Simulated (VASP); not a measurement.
# PbCCl3 (Pm-3m) in VASP: single point with PBE

Aim: the single point of PbCCl3 with PBE.

Everything below comes from runs of VASP 6.6.1. Logs are shortened: lines on timing, memory, paths and dates and some standing lists are left out, and cuts for length are marked.

## (1) The cell of the first run

The structure is cubic, space group Pm-3m (No. 221). The conventional cell has a = 5.250 Å, b = 5.250 Å, c = 5.250 Å, α = 90.00°, β = 90.00°, γ = 90.00°. Pb (site symmetry m-3m) has 6 Cl at 2.62 Å as nearest neighbours. Around C (site symmetry m-3m) lie 12 Cl at 3.71 Å. Around Cl (site symmetry 4/mmm) lie 2 Pb at 2.62 Å.

The cell comes from a database or a generator and needn't be the stable form of this composition.

## (2) Single point, PBE (Sn replaced by Pb, lengths x 1.008, strained and moved within the space group)

File INCAR:

```
SYSTEM = PbCCl3
PREC = Accurate
ENCUT = 520
EDIFF = 1E-7
ISMEAR = 0
SIGMA = 0.1
LREAL = .False.
LASPH = .True.
NELM = 100
ALGO = Normal
ISIF = 2
LWAVE = .False.
LCHARG = .True.
GGA = PE
LELF = .True.
LVHAR = .True.
NBANDS = 28
```

File KPOINTS:

```
Automatic mesh
0
Gamma
  8 8 8
  0 0 0
```

File POSCAR:

```
PbCCl3
1.0
    5.2497217831      0.0000000000      0.0000000000
    0.0000000000      5.2497217831      0.0000000000
    0.0000000000      0.0000000000      5.2497217831
Pb C Cl
1 1 3
Direct
    0.5000000000      0.5000000000      0.5000000000
    0.0000000000      0.0000000000      0.0000000000
    0.5000000000      0.5000000000      0.0000000000
    0.5000000000      0.0000000000      0.5000000000
    0.0000000000      0.5000000000      0.5000000000
```

Potentials or basis: VASP PAW PBE potentials, release 64 (Pb_d, C, Cl).

Started as:

```
> cat potpaw_PBE.64/Pb_d/POTCAR potpaw_PBE.64/C/POTCAR potpaw_PBE.64/Cl/POTCAR > POTCAR
> mpirun -np 1 vasp_std > vasp.out
```

OUTCAR:

```text
SYSTEM = PbCCl3
   PREC = Accurate
   ENCUT = 520
   EDIFF = 1E-7
   ISMEAR = 0
   LREAL = .False.
   LASPH = .True.
   NELM = 100
   ISIF = 2
   GGA = PE

 ion  position               nearest neighbor table
   1  0.500  0.500  0.500-   3 2.62   4 2.62   5 2.62   3 2.62   4 2.62   5 2.62
   2  0.000  0.000  0.000-
   3  0.500  0.500  0.000-   1 2.62   1 2.62
   4  0.500  0.000  0.500-   1 2.62   1 2.62
   5  0.000  0.500  0.500-   1 2.62   1 2.62

  LATTYP: Found a simple cubic cell.
 ALAT       =     5.2497217831

  Lattice vectors:

 A1 = (   5.2497217831,   0.0000000000,   0.0000000000)
 A2 = (   0.0000000000,   5.2497217831,   0.0000000000)
 A3 = (   0.0000000000,   0.0000000000,   5.2497217831)

Analysis of symmetry for initial positions (statically):
=====================================================================
 Subroutine PRICEL returns:
 Original cell was already a primitive cell.

 Routine SETGRP: Setting up the symmetry group for a
 simple cubic supercell.

 Subroutine GETGRP returns: Found 48 space group operations
 (whereof 48 operations were pure point group operations)
 out of a pool of 48 trial point group operations.

The static configuration has the point symmetry O_h .

Analysis of symmetry for dynamics (positions and initial velocities):
=====================================================================
 Subroutine PRICEL returns:
 Original cell was already a primitive cell.

 Routine SETGRP: Setting up the symmetry group for a
 simple cubic supercell.

 Subroutine GETGRP returns: Found 48 space group operations
 (whereof 48 operations were pure point group operations)
 out of a pool of 48 trial point group operations.

The dynamic configuration has the point symmetry O_h .

 Subroutine INISYM returns: Found 48 space group operations
 (whereof 48 operations are pure point group operations),
 and found     1 'primitive' translations

----------------------------------------------------------------------------------------

                                     Primitive cell

  volume of cell :     144.6801

  direct lattice vectors                    reciprocal lattice vectors
     5.249721783  0.000000000  0.000000000     0.190486285  0.000000000  0.000000000
     0.000000000  5.249721783  0.000000000     0.000000000  0.190486285  0.000000000
     0.000000000  0.000000000  5.249721783     0.000000000  0.000000000  0.190486285

  length of vectors
     5.249721783  5.249721783  5.249721783     0.190486285  0.190486285  0.190486285

  position of ions in fractional coordinates (direct lattice)
     0.500000000  0.500000000  0.500000000
     0.000000000  0.000000000  0.000000000
     0.500000000  0.500000000  0.000000000
     0.500000000  0.000000000  0.500000000
     0.000000000  0.500000000  0.500000000

  ion indices of the primitive-cell ions
   primitive index   ion index
                 1           1
                 2           2
                 3           3
                 4           4
                 5           5

----------------------------------------------------------------------------------------

 KPOINTS: Automatic mesh

Automatic generation of k-mesh.
 Grid dimensions read from file:
 generate k-points for:    8    8    8

 Generating k-lattice:

  Cartesian coordinates                     Fractional coordinates (reciprocal lattice)
     0.023810786  0.000000000  0.000000000     0.125000000  0.000000000  0.000000000
     0.000000000  0.023810786  0.000000000     0.000000000  0.125000000  0.000000000
     0.000000000  0.000000000  0.023810786     0.000000000  0.000000000  0.125000000

  Length of vectors
     0.023810786  0.023810786  0.023810786

  Shift w.r.t. Gamma in fractional coordinates (k-lattice)
     0.000000000  0.000000000  0.000000000

 Subroutine IBZKPT returns following result:
 ===========================================

 Found     35 irreducible k-points:

 Following reciprocal coordinates:
            Coordinates               Weight
  0.000000  0.000000  0.000000      1.000000
  0.125000  0.000000  0.000000      6.000000
  0.250000  0.000000  0.000000      6.000000
  0.375000  0.000000  0.000000      6.000000
  0.500000  0.000000  0.000000      3.000000
  0.125000  0.125000  0.000000     12.000000
[... 16 lines left out ...]
  0.375000  0.375000  0.125000     24.000000
  0.500000  0.375000  0.125000     24.000000
 [... further k-points ...]
   k-points           NKPTS =     35   k-points in BZ     NKDIM =     35   number of bands    NBANDS=     28
   number of dos      NEDOS =    301   number of ions     NIONS =      5
   total plane-waves  NPLWV =  64000
   dimension x,y,z NGX =    40 NGY =   40 NGZ =   40
   dimension x,y,z NGXF=    80 NGYF=   80 NGZF=   80
   ions per type =               1   1   3
   NGX,Y,Z   is equivalent  to a cutoff of  12.67, 12.67, 12.67 a.u.
   NGXF,Y,Z  is equivalent  to a cutoff of  25.33, 25.33, 25.33 a.u.
 SYSTEM =  PbCCl3
   PREC   = accura    normal or accurate (medium, high low for compatibility)
   ISTART =      0    job   : 0-new  1-cont  2-samecut
   ICHARG =      2    charge: 1-file 2-atom 10-const
   ISPIN  =      1    spin polarized calculation?
   LNONCOLLINEAR =      F non collinear calculations
   LSORBIT =      F    spin-orbit coupling
   LASPH  =      T    aspherical Exc in radial PAW
   ENCUT  =  520.0 eV  38.22 Ry    6.18 a.u.   9.76  9.76  9.76*2*pi/ulx,y,z
   NELM   =    100;   NELMIN=  2; NELMDL= -5     # of ELM steps
   EDIFF  = 0.1E-06   stopping-criterion for ELM
   LREAL  =      F    real-space projection
   EDIFFG = 0.1E-05   stopping-criterion for IOM
   NSW    =      0    number of steps for IOM
   IBRION =     -1    ionic relax: 0-MD 1-quasi-New 2-CG
   NFREE  =      0    steps in history (QN), initial steepest desc. (CG)
   ISIF   =      2    stress and relaxation
   ISYM   =      2    0-nonsym 1-usesym 2-fastsym
   POTIM  = 0.5000    time-step for ionic-motion
   TEBEG  =    0.0;   TEEND  =   0.0 temperature during run
   PSTRESS=    0.0 pullay stress
   NELECT =      39.0000    total number of electrons
   NUPDOWN=      -1.0000    fix difference up-down
   EMIN   =  10.00;   EMAX   =-10.00  energy-range for DOS
   EFERMI =   0.00;   METHOD = LEGACY
   ISMEAR =     0;   SIGMA  =   0.10  broadening in eV -4-tet -1-fermi 0-gaus
   EFERMI_NEDOS =   21; number of points for ismear=-14 and -15
   IALGO  =     38    algorithm
   IMIX   =      4    mixing-type and parameters
     AMIX     =   0.40;   BMIX     =  1.00
     AMIX_MAG =   1.60;   BMIX_MAG =  1.00
  volume/ion in A,a.u.               =      28.94       195.27
  Fermi-wavevector in a.u.,A,eV,Ry     =   1.057532  1.998445 15.216394  1.118373
  Thomas-Fermi vector in A             =   2.192808
   LORBIT       =      0    0 simple, 1 ext, 2 COOP (PROOUT), +10 PAW based schemes
   GGA     = PE    functional components
   LHFCALC =     F    Hartree Fock is set to
   AEXX    =    0.0000 exact exchange contribution
   IVDW    =     0    specifies the selected vdW correction
   LEPSILON=     F    determine dielectric tensor
   LRPA    =     F    only Hartree local field effects (RPA)
 non-spin polarized calculation
 Gauss-broadening in eV      SIGMA  =   0.10
  energy-cutoff  :      520.00
  volume of cell :      144.68
 maximum number of plane-waves:      3948
 NGX is ok and might be reduce to    40
   NGX = 19   NGY = 19   NGZ = 19

 number of electron      38.9999982 magnetization

 Free energy of the ion-electron system (eV)
  ---------------------------------------------------
  ext. energy  EPLUGINS =         0.00000000
  ---------------------------------------------------
  free energy    TOTEN  =       -12.69292977 eV

  energy without entropy =      -12.61669110  energy(sigma->0) =      -12.65481043

 E-fermi :   0.9420     XC(G=0):  -7.9538

 val. band max:        0.9387075034   @ k =   0.5000   0.2500   0.1250
 cond. band min:       0.9439394256   @ k =   0.3750   0.3750   0.1250
 fundamental gap:      0.0052319222
 Fermi energy:         0.9420383829

 k-point     1 :       0.0000    0.0000    0.0000
  band No.  band energies     occupation
      1     -15.7830      2.00000
      2     -15.7830      2.00000
      3     -15.2446      2.00000
      4     -15.2446      2.00000
      5     -15.2446      2.00000
      6     -14.3247      2.00000
[... 20 lines left out ...]
     27       8.6285      0.00000
     28       8.6285      0.00000

 k-point     2 :       0.1250    0.0000    0.0000
  band No.  band energies     occupation
      1     -15.7829      2.00000
      2     -15.7560      2.00000
      3     -15.2451      2.00000
      4     -15.2451      2.00000
      5     -15.2446      2.00000
      6     -14.2928      2.00000
[... 20 lines left out ...]
     27       8.6812      0.00000
     28       8.7215      0.00000

 k-point     3 :       0.2500    0.0000    0.0000
  band No.  band energies     occupation
      1     -15.7827      2.00000
      2     -15.6894      2.00000
      3     -15.2465      2.00000
      4     -15.2465      2.00000
      5     -15.2446      2.00000
      6     -14.1903      2.00000
[... 20 lines left out ...]
     27       8.8265      0.00000
     28       8.8682      0.00000

 k-point     4 :       0.3750    0.0000    0.0000
  band No.  band energies     occupation
      1     -15.7825      2.00000
      2     -15.6215      2.00000
      3     -15.2478      2.00000
      4     -15.2478      2.00000
      5     -15.2445      2.00000
      6     -14.0068      2.00000
[... 20 lines left out ...]
     27       8.9817      0.00000
     28       9.0114      0.00000

 k-point     5 :       0.5000    0.0000    0.0000
  band No.  band energies     occupation
      1     -15.7824      2.00000
      2     -15.5931      2.00000
      3     -15.2483      2.00000
      4     -15.2483      2.00000
      5     -15.2445      2.00000
      6     -13.8195      2.00000
[... 20 lines left out ...]
     27       8.8644      0.00000
     28       9.1077      0.00000

 k-point     6 :       0.1250    0.1250    0.0000
  band No.  band energies     occupation
      1     -15.7697      2.00000
      2     -15.7414      2.00000
      3     -15.2457      2.00000
      4     -15.2451      2.00000
      5     -15.2451      2.00000
      6     -14.2622      2.00000
[... 463 lines left out ...]
      5     -15.2469      2.00000
      6     -13.9100      2.00000
[... 20 lines left out ...]
     27       9.4839      0.00000
     28      10.0524      0.00000

 k-point    22 :       0.5000    0.2500    0.1250
  band No.  band energies     occupation
      1     -15.6975      2.00000
      2     -15.5256      2.00000
      3     -15.2502      2.00000
      4     -15.2488      2.00000
      5     -15.2469      2.00000
      6     -13.7453      2.00000
[... 20 lines left out ...]
     27       9.2977      0.00000
     28      10.1372      0.00000

 k-point    23 :       0.3750    0.3750    0.1250
  band No.  band energies     occupation
      1     -15.6771      2.00000
      2     -15.4917      2.00000
      3     -15.2510      2.00000
      4     -15.2482      2.00000
      5     -15.2482      2.00000
      6     -13.7970      2.00000
[... 20 lines left out ...]
     27       9.8226      0.00000
     28      10.0150      0.00000

 k-point    24 :       0.5000    0.3750    0.1250
  band No.  band energies     occupation
      1     -15.6719      2.00000
      2     -15.4584      2.00000
      3     -15.2516      2.00000
      4     -15.2488      2.00000
      5     -15.2482      2.00000
      6     -13.6598      2.00000
[... 20 lines left out ...]
     27       9.7350      0.00000
     28      10.0523      0.00000

 [... further k-points ...]
[... 5 lines left out ...]
  --------------------------------------------------------------------------------------
  -------------------------------------------------------------------------------------
  Total        3.6106034      3.6106034      3.6106034      0.0000000     -0.0000000      0.0000000
  in kB       39.9835644     39.9835644     39.9835644      0.0000000     -0.0000000      0.0000000
  external PRESSURE =      39.9835644 kB  Pullay stress =       0.0000000 kB

 VOLUME and BASIS-vectors are now :
 -----------------------------------------------------------------------------
  energy-cutoff  :      520.00
  volume of cell :      144.68
      direct lattice vectors                 reciprocal lattice vectors
     5.249721783  0.000000000  0.000000000     0.190486285  0.000000000  0.000000000
     0.000000000  5.249721783  0.000000000     0.000000000  0.190486285  0.000000000
     0.000000000  0.000000000  5.249721783     0.000000000  0.000000000  0.190486285

 POSITION                                       TOTAL-FORCE (eV/Angst)
 -----------------------------------------------------------------------------------
      2.62486      2.62486      2.62486         0.000000      0.000000      0.000000
      0.00000      0.00000      0.00000         0.000000      0.000000      0.000000
      2.62486      2.62486      0.00000         0.000000      0.000000      0.000000
      2.62486      0.00000      2.62486         0.000000      0.000000      0.000000
      0.00000      2.62486      2.62486         0.000000      0.000000      0.000000
 -----------------------------------------------------------------------------------
    total drift:                                0.000000      0.000000     -0.000000

  FREE ENERGIE OF THE ION-ELECTRON SYSTEM (eV)
  ---------------------------------------------------
  free  energy   TOTEN  =       -12.6929297697 eV

  energy  without entropy=      -12.6166910960  energy(sigma->0) =      -12.65481043
```

It took 71 s on 1 thread of Intel Xeon 6975P-C (Granite Rapids), shared host; peak memory 0.32 GiB.

What came out:

| Property | Result |
| --- | --- |
| Free energy | -12.6929 eV |
| Pressure | 4.0 GPa |
| Band gap on the k mesh | none (metal or under the smearing width) |

Caveat: an odd number of electrons without spin polarisation forces a metal; a magnetic or distorted state may lie lower.
